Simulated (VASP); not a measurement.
## ZrC: pressure against volume scale, fitted and tested on a withheld row

The database entry behind the starting cell differs from later determinations by our own check (an axis about 0.7 % long against later determinations), so it need not match the best structure at ambient conditions.

System: ZrC, 1 Zr and 1 C in the cell, space group Fm-3m. From the study “ZrC with r2SCAN + rVV10: from relaxation to properties”.

Method: r2SCAN with rVV10; plane waves and PAW (Zr_sv, C) (VASP 6.6.1). Settings shared by all rows: PAW datasets (Zr_sv, C), PAW release PBE 64, 10×10×10 k-mesh, ENCUT 520 eV, ISMEAR 0, SIGMA 0.05 eV. Spin-orbit coupling is left out; it would split some degenerate bands. Modes at Γ alone can't show that the crystal is stable at other wave vectors. No search among competing phases was made, and a listed structure need not be the one stable at ambient conditions. All values are for a static lattice at zero temperature.

Computed values, one withheld:

```
volume scale  pressure (GPa)
        0.94           16.20
        0.96           10.22
        0.98            4.83
           1           -0.02
        1.02               ?
        1.04           -8.42
        1.06          -12.05
```

Q: What pressure should the row at volume scale = 1.02 hold? Fit a suitable law to the other rows.

**Law.** The bulk modulus is B = −dP/d ln V, and it changes with volume, so the pressure is fitted as a parabola in u = ln(V/1). In symbols, P = c0 + c1 u + c2 u², with pressure in GPa.

**Fit.** Least squares on 6 rows gives c0 = -0.042467, c1 = -232.983 and c2 = 470.124.

```
volume scale          u  computed      fit  computed − fit
        0.94  -0.061875     16.20   16.173           0.027
        0.96  -0.040822     10.22   10.252          -0.032
        0.98  -0.020203      4.83    4.856          -0.026
           1          0     -0.02   -0.042           0.022
        1.04   0.039221     -8.42   -8.457           0.037
        1.06   0.058269    -12.05  -12.022          -0.028
```

At V = 1, where u = 0, the slope gives B = −dP/d ln V = 233 GPa. The fit crosses zero pressure at u = -1.8e-4, V = 0.9998.

**Prediction.** At volume scale = 1.02, u = 0.019803, so the law predicts -4.472 GPa. The computed value is -4.42 GPa, 0.052 above the prediction (1.2 % of it). The row lies between fitted rows, so this is an interpolation. The miss is 1.8 times the rms residual of the fit, 0.029.

Measured cost of this study's runs, whether or not they are used above (VASP, SCF, r2SCAN+rVV10, ZrC, 2 atoms, k-mesh 10×10×10, cutoff 520 eV): 7 runs, 47 to 76 s each, on 2 MPI ranks of AMD EPYC 7R43 (Zen 3), shared host.

[Lines on the potential files, build, host, timing and source positions are cut from VASP's logs without a mark.]

[Logs are printed without paths, hosts, clocks, repeated set-up lines and the standing remarks that a program may print on its own settings, such as how far it seeks lower states.]

[Hosts, paths, dates, database ids (printed as entryN), source tags and the programs' standing remarks are cut or masked in the printed files.]

[A measured line is paired with the nearest computed mode of its activity, which favours agreement.]

[In band tables of VASP the shares of atoms and orbitals are scaled to a sum of 1 inside the atoms' spheres.]
